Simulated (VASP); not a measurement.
CsMg3:

```
Cs Mg
1.0
     3.75260    0.00000    0.00000
     0.00000    4.90076    0.00000
     0.00000    0.00000    8.43452
Cs Mg
1 3
Direct
  0.50000 0.00000 0.13759
  0.50000 0.50000 0.74904
  0.00000 0.50000 0.44918
  0.00000 0.00000 0.66419
```

The cell comes from a database or a generator and needn't be the stable form of this composition.

- Program: VASP 6.6.1
- Task: relaxation of cell and atoms
- Functional: BLYP
- Potentials or basis: VASP PAW PBE potentials, release 64 (Cs_sv, Mg)
- Cutoff: 600 eV
- k mesh: 5 × 5 × 3
- Occupations: fermi-dirac, width 0.05 eV
- Spin: no spin polarisation

At the start: pressure 0.9 GPa; volume 38.78 Å³/atom.

How do energy, volume and symmetry change on relaxing?

Over 8 steps the energy falls by 12.8 meV/atom and the volume is 42.08 Å³/atom (+8.5 %); space group Pmm2 (No. 25, to 0.05 Å).

Step by step:
```
step  energy change (eV)  largest force (eV/Å)  pressure (GPa)  volume (Å³)
   1              0.0000                0.0980            0.90       155.12
   2             -0.0270                0.1176            0.45       160.03
   3             -0.0386                0.1527           -0.03       166.43
   4             -0.0415                0.1378           -0.03       166.70
   5             -0.0484                0.0842           -0.04       167.48
   6             -0.0485                0.0847           -0.01       169.01
   7             -0.0513                0.0217           -0.03       168.19
   8             -0.0513                0.0185           -0.03       168.31
```

Final structure:
```xyz
4
Lattice="3.8322 0.0000 0.0000 0.0000 5.1710 0.0000 0.0000 0.0000 8.4933" Properties=species:S:1:pos:R:3 pbc="T T T"
Cs    1.9161    0.0000    1.1639
Mg    1.9161    2.5855    6.2837
Mg    0.0000    2.5855    3.8662
Mg    0.0000    0.0000    5.6728
```

Caveat: the PAW data sets were made with another functional, which shifts forces and pressure a little.

Run time: the BLYP cell relaxation behind this (4 atoms in its input) took 3.5 min (wall time) on one MPI rank of Intel Xeon 6975P-C (Granite Rapids). Command: `mpirun -np 1 vasp_std > vasp.out`. The host was shared with other jobs.
